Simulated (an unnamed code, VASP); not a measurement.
# Cross-check of WS2 (Tungstenite) between VASP and the unnamed code, part 2 of 3

Aim: how closely do two programs agree when they are given the same cell, functional and k mesh?

VASP 6.6.1 and the unnamed code.

So far: Set-up; the unnamed code: zone-centre phonons, LDA.

## 3. VASP: zone-centre phonons, LDA

Level of this step: LDA, no spin polarisation; plane waves and PAW (W, S) (VASP).

The same cell, functional (in two slightly different forms) and mesh now go to VASP, with its own data sets and cutoff.

Lines of VASP's logs that name or quote its potential files are left out.

The input, INCAR:

```
SYSTEM = WS2
PREC = Accurate
ENCUT = 450
EDIFF = 1E-08
NELM = 100
ISMEAR = 0
SIGMA = 0.03
LREAL = .FALSE.
ALGO = Normal
GGA = CA
NBANDS = 15
LASPH = .TRUE.
LORBIT = 11
LWAVE = .FALSE.
LCHARG = .FALSE.
KPAR = 4
IBRION = 8
LEPSILON = .TRUE.
LPEAD = .TRUE.
ISIF = 2
```

The input, POSCAR:

```
WS2
1.0
    1.5790000000      0.9116360751      6.1633333333
   -1.5790000000      0.9116360751      6.1633333333
    0.0000000000     -1.8232721501      6.1633333333
W S
1 2
Direct
    0.9993329089      0.9993329089      0.9993329089
    0.5820875814      0.5820875814      0.5820875814
    0.7498795098      0.7498795098      0.7498795098
```

The input, KPOINTS:

```
Automatic mesh
0
Gamma
12 12 12
0 0 0
```

The projector-augmented-wave data sets are W and S (LDA family, release 64).

On the command line:

```bash
mpirun -np 4 vasp_std
```

Log:

```text
[banner, memory and clock lines left out]
running    4 mpi-ranks, on    1 nodes
 distrk:  each k-point on    1 cores,    4 groups
 distr:  one band on    1 cores,    1 groups

 POSCAR found type information on POSCAR W S
 POSCAR found :  2 types and       3 ions
 LDA part: xc-table for (Slater(with rela. corr.)+CA(PZ))
 , standard interpolation
 POSCAR, INCAR and KPOINTS ok, starting setup
 FFT: planning ... GRIDC
 FFT: planning ... GRID_SOFT
 FFT: planning ... GRID
 WAVECAR not read
 entering main loop
       N       E                     dE             d eps       ncg     rms          rms(c)
DAV:   1     0.666205168690E+02    0.66621E+02   -0.73889E+03  5726   0.929E+02
DAV:   2    -0.231813738082E+02   -0.89802E+02   -0.84593E+02  7479   0.205E+02
DAV:   3    -0.276636589268E+02   -0.44823E+01   -0.44515E+01  7511   0.470E+01
DAV:   4    -0.277154839471E+02   -0.51825E-01   -0.51803E-01  7308   0.558E+00
DAV:   5    -0.277164856653E+02   -0.10017E-02   -0.10017E-02  7826   0.752E-01    0.288E+01
DAV:   6    -0.265480896791E+02    0.11684E+01   -0.29521E+00  7728   0.123E+01    0.123E+01
DAV:   7    -0.263886880755E+02    0.15940E+00   -0.86756E-01  6174   0.750E+00    0.670E+00
DAV:   8    -0.263290236926E+02    0.59664E-01   -0.13597E-01  7252   0.306E+00    0.933E-01
DAV:   9    -0.263273213138E+02    0.17024E-02   -0.15348E-02  7161   0.927E-01    0.480E-01
DAV:  10    -0.263265726365E+02    0.74868E-03   -0.58166E-03  7371   0.476E-01    0.174E-01
DAV:  11    -0.263264989601E+02    0.73676E-04   -0.61007E-04  7273   0.173E-01    0.542E-02
DAV:  12    -0.263264965907E+02    0.23694E-05   -0.15537E-05  7749   0.330E-02    0.403E-02
DAV:  13    -0.263264954766E+02    0.11141E-05   -0.14577E-05  7364   0.231E-02    0.130E-02
DAV:  14    -0.263264954241E+02    0.52584E-07   -0.10076E-06  7546   0.705E-03    0.693E-03
DAV:  15    -0.263264954224E+02    0.17019E-08   -0.50075E-08  7539   0.154E-03
   1 F= -.26326495E+02 E0= -.26326495E+02  d E =-.585744E-23
 Linear response reoptimize wavefunctions to high precision
DAV:   1    -0.263264954213E+02    0.10432E-08   -0.73875E-08  7273   0.155E-03
DAV:   2    -0.263264954218E+02   -0.52910E-09   -0.53365E-09  7343   0.489E-04
DAV:   3    -0.263264954218E+02    0.16826E-10   -0.30532E-11  4354   0.431E-05
 Linear response to external field (no local field effect), progress :
  Direction:   1
       N       E                     dE             d eps       ncg     rms          rms(c)
RMM:   1    -0.200373214397E+01   -0.20037E+01   -0.12233E+01  5367   0.636E+00
RMM:   2    -0.206676902737E+01   -0.63037E-01   -0.51554E-02  5103   0.118E+00
RMM:   3    -0.206803360429E+01   -0.12646E-02   -0.10935E-03  5103   0.158E-01
RMM:   4    -0.206806352032E+01   -0.29916E-04   -0.45450E-05  5103   0.278E-02
RMM:   5    -0.206806457623E+01   -0.10559E-05   -0.16550E-06  5095   0.530E-03
RMM:   6    -0.206806462574E+01   -0.49509E-07   -0.80382E-08  4381   0.106E-03
RMM:   7    -0.206806462887E+01   -0.31254E-08   -0.50360E-10  2622   0.230E-04
 change of polarisation eV/A/(eV/A) component  1 :     4.136    -0.296     0.043
 dielectric tensor                  component  1 :    15.060    -1.006     0.145
 Linear response to external field (no local field effect), progress :
  Direction:   2
       N       E                     dE             d eps       ncg     rms          rms(c)
RMM:   1    -0.190212613341E+01   -0.19021E+01   -0.11557E+01  5405   0.629E+00
RMM:   2    -0.196398818219E+01   -0.61862E-01   -0.47433E-02  5103   0.115E+00
RMM:   3    -0.196516314207E+01   -0.11750E-02   -0.10326E-03  5103   0.156E-01
RMM:   4    -0.196518961013E+01   -0.26468E-04   -0.43667E-05  5103   0.273E-02
RMM:   5    -0.196519052884E+01   -0.91871E-06   -0.19351E-06  5103   0.518E-03
RMM:   6    -0.196519054986E+01   -0.21021E-07   -0.16819E-07  4456   0.104E-03
RMM:   7    -0.196519054622E+01    0.36386E-08   -0.24382E-08  2638   0.224E-04
 change of polarisation eV/A/(eV/A) component  2 :    -0.314     3.930    -0.024
 dielectric tensor                  component  2 :    -1.067    14.361    -0.081
 Linear response to external field (no local field effect), progress :
  Direction:   3
       N       E                     dE             d eps       ncg     rms          rms(c)
RMM:   1    -0.115982300917E+01   -0.11598E+01   -0.53683E+00  5387   0.586E+00
RMM:   2    -0.122240235435E+01   -0.62579E-01   -0.28196E-02  5103   0.107E+00
RMM:   3    -0.122300342048E+01   -0.60107E-03   -0.61820E-04  5103   0.132E-01
RMM:   4    -0.122302160215E+01   -0.18182E-04   -0.22056E-05  5103   0.228E-02
RMM:   5    -0.122302217435E+01   -0.57220E-06   -0.73114E-07  5103   0.414E-03
RMM:   6    -0.122302220042E+01   -0.26068E-07   -0.34143E-08  4422   0.796E-04
RMM:   7    -0.122302220193E+01   -0.15147E-08    0.61351E-09  2776   0.165E-04
 change of polarisation eV/A/(eV/A) component  3 :     0.043    -0.024     2.446
 dielectric tensor                  component  3 :     0.145    -0.081     9.315
[...]
RMM:   9    -0.814234359089E+00   -0.51518E-04    0.31529E-06 10295   0.578E-03    0.189E-03
RMM:  10    -0.814314010059E+00   -0.79651E-04    0.24826E-07 10469   0.189E-03    0.214E-03
RMM:  11    -0.814320750701E+00   -0.67406E-05   -0.60120E-07 10844   0.558E-04    0.126E-04
RMM:  12    -0.814322211847E+00   -0.14611E-05    0.46145E-07  9801   0.125E-04    0.967E-05
[...]
RMM:  12    -0.136773718781E+00   -0.49675E-07   -0.30147E-08 10130   0.157E-05    0.491E-06
RMM:  13    -0.136773708024E+00    0.10757E-07   -0.19847E-08  9863   0.722E-06    0.678E-07
RMM:  14    -0.136773710614E+00   -0.25906E-08   -0.78750E-09  6652   0.504E-06    0.993E-08
 first order change of Fermi-energy   0.85028E-02
 force on displaced ion       1 direction 3 :   0.000  -0.000 -33.074
 Born effective charge ion    1 direction 3 :   0.000  -0.000  -0.552
 Linear response progress:
  Degree of freedom:   3/  6
       N       E                     dE             d eps       ncg     rms          rms(c)
RMM:   1    -0.937479606905E-01   -0.93748E-01    0.43070E-03 61418   0.207E+00
RMM:   2    -0.922334625099E-01    0.15145E-02   -0.18699E-03 40722   0.333E-01    0.131E-01
RMM:   3    -0.924458715610E-01   -0.21241E-03   -0.96894E-05 43059   0.590E-02    0.757E-02
RMM:   4    -0.927521013262E-01   -0.30623E-03   -0.77724E-05 42803   0.461E-02    0.145E-02
RMM:   5    -0.926814977152E-01    0.70604E-04   -0.39020E-06 44393   0.110E-02    0.426E-03
RMM:   6    -0.926758914158E-01    0.56063E-05   -0.75351E-08 46090   0.180E-03    0.256E-03
RMM:   7    -0.926876788636E-01   -0.11787E-04   -0.13146E-07 43502   0.145E-03    0.364E-04
RMM:   8    -0.926853814697E-01    0.22974E-05   -0.37663E-07 46867   0.290E-04    0.246E-04
RMM:   9    -0.926843854189E-01    0.99605E-06   -0.17049E-07 45208   0.838E-05    0.514E-05
RMM:  10    -0.926844280790E-01   -0.42660E-07   -0.33137E-08 47681   0.210E-05    0.668E-06
RMM:  11    -0.926844503362E-01   -0.22257E-07   -0.51919E-09 46074   0.782E-06    0.230E-06
RMM:  12    -0.926844411534E-01    0.91829E-08    0.29563E-09 42221   0.555E-06    0.701E-07
 first order change of Fermi-energy  -0.15433E-04
 force on displaced ion       2 direction 1 : -10.825   0.001  -0.000
 Born effective charge ion    2 direction 1 :   0.334  -0.003   0.000
 Linear response progress:
  Degree of freedom:   4/  6
       N       E                     dE             d eps       ncg     rms          rms(c)
RMM:   1    -0.136733009059E+00   -0.13673E+00    0.15665E-02 13122   0.216E+00
RMM:   2    -0.132573940432E+00    0.41591E-02   -0.27164E-03  8964   0.379E-01    0.351E-01
RMM:   3    -0.132470995932E+00    0.10294E-03   -0.35430E-04  9449   0.107E-01    0.253E-01
RMM:   4    -0.132539673882E+00   -0.68678E-04   -0.12740E-04  9475   0.544E-02    0.942E-02
RMM:   5    -0.132618113693E+00   -0.78440E-04   -0.40693E-05  9406   0.346E-02    0.123E-02
RMM:   6    -0.132599879636E+00    0.18234E-04   -0.28441E-06  9631   0.952E-03    0.384E-03
RMM:   7    -0.132598147588E+00    0.17320E-05   -0.91467E-08  9980   0.226E-03    0.192E-03
RMM:   8    -0.132601647897E+00   -0.35003E-05    0.14249E-08  9764   0.739E-04    0.551E-04
RMM:   9    -0.132601127982E+00    0.51991E-06   -0.52528E-09  9861   0.237E-04    0.688E-05
RMM:  10    -0.132600858755E+00    0.26923E-06   -0.18569E-08 10313   0.723E-05    0.241E-05
RMM:  11    -0.132600896025E+00   -0.37270E-07   -0.93093E-08 10123   0.214E-05    0.962E-06
RMM:  12    -0.132600913128E+00   -0.17103E-07   -0.13764E-08 10112   0.104E-05    0.209E-06
RMM:  13    -0.132600917113E+00   -0.39851E-08   -0.53989E-09  8858   0.481E-06    0.106E-06
 first order change of Fermi-energy   0.82187E+01
 force on displaced ion       2 direction 3 :   0.000  -0.000 -18.764
 Born effective charge ion    2 direction 3 :   0.000   0.000   0.236
 Linear response progress:
  Degree of freedom:   5/  6
       N       E                     dE             d eps       ncg     rms          rms(c)
RMM:   1    -0.937544824879E-01   -0.93754E-01    0.42280E-03 61292   0.207E+00
RMM:   2    -0.922314900237E-01    0.15230E-02   -0.18752E-03 40896   0.332E-01    0.131E-01
RMM:   3    -0.924482326601E-01   -0.21674E-03   -0.95254E-05 43085   0.591E-02    0.756E-02
RMM:   4    -0.927567910513E-01   -0.30856E-03   -0.75926E-05 42731   0.462E-02    0.146E-02
RMM:   5    -0.926844661166E-01    0.72325E-04   -0.35388E-06 44491   0.111E-02    0.425E-03
RMM:   6    -0.926791353980E-01    0.53307E-05   -0.12928E-07 46102   0.178E-03    0.258E-03
RMM:   7    -0.926909504366E-01   -0.11815E-04   -0.24900E-07 43482   0.145E-03    0.363E-04
RMM:   8    -0.926885667051E-01    0.23837E-05   -0.46465E-07 46831   0.296E-04    0.245E-04
RMM:   9    -0.926875760187E-01    0.99069E-06   -0.15859E-07 45391   0.834E-05    0.441E-05
RMM:  10    -0.926876423446E-01   -0.66326E-07   -0.22924E-08 47632   0.200E-05    0.569E-06
RMM:  11    -0.926876560736E-01   -0.13729E-07    0.75257E-09 45607   0.657E-06    0.228E-06
RMM:  12    -0.926876417441E-01    0.14330E-07    0.67992E-09 41862   0.477E-06    0.580E-07
RMM:  13    -0.926876385336E-01    0.32104E-08    0.34166E-09 25409   0.344E-06    0.484E-07
 first order change of Fermi-energy  -0.79371E-05
 force on displaced ion       3 direction 1 : -10.833   0.000   0.000
 Born effective charge ion    3 direction 1 :   0.346  -0.003   0.000
 Linear response progress:
  Degree of freedom:   6/  6
       N       E                     dE             d eps       ncg     rms          rms(c)
RMM:   1    -0.136731080716E+00   -0.13673E+00    0.16385E-02 13139   0.216E+00
RMM:   2    -0.132593159943E+00    0.41379E-02   -0.26406E-03  8874   0.377E-01    0.352E-01
RMM:   3    -0.132492600895E+00    0.10056E-03   -0.34255E-04  9436   0.107E-01    0.253E-01
RMM:   4    -0.132561326962E+00   -0.68726E-04   -0.12794E-04  9472   0.542E-02    0.947E-02
RMM:   5    -0.132639890494E+00   -0.78564E-04   -0.37533E-05  9437   0.345E-02    0.124E-02
RMM:   6    -0.132622655602E+00    0.17235E-04   -0.23754E-06  9659   0.939E-03    0.384E-03
RMM:   7    -0.132620865960E+00    0.17896E-05   -0.15398E-07  9980   0.228E-03    0.190E-03
RMM:   8    -0.132624216888E+00   -0.33509E-05   -0.31947E-08  9790   0.723E-04    0.551E-04
RMM:   9    -0.132623789143E+00    0.42775E-06   -0.56922E-10  9840   0.234E-04    0.683E-05
RMM:  10    -0.132623541985E+00    0.24716E-06   -0.25511E-09 10352   0.703E-05    0.236E-05
RMM:  11    -0.132623568033E+00   -0.26047E-07   -0.72558E-08 10129   0.204E-05    0.950E-06
RMM:  12    -0.132623585862E+00   -0.17830E-07   -0.22575E-08 10166   0.105E-05    0.203E-06
RMM:  13    -0.132623591115E+00   -0.52525E-08   -0.16737E-08  8765   0.520E-06    0.988E-07
 first order change of Fermi-energy  -0.82269E+01
 force on displaced ion       3 direction 3 :   0.000  -0.000 -18.912
 Born effective charge ion    3 direction 3 :   0.000   0.000   0.316
 Born effective charges drift removed
 Linear response finished
```

(Part 2 of 3 ends here.)

[Lines on the potential files, build, host, timing and source positions are cut from VASP's logs without a mark.]

[Logs are printed without paths, hosts, clocks, repeated set-up lines and the standing remarks that a program may print on its own settings, such as how far it seeks lower states.]

[Hosts, paths, dates, database ids (printed as entryN), source tags and the programs' standing remarks are cut or masked in the printed files.]
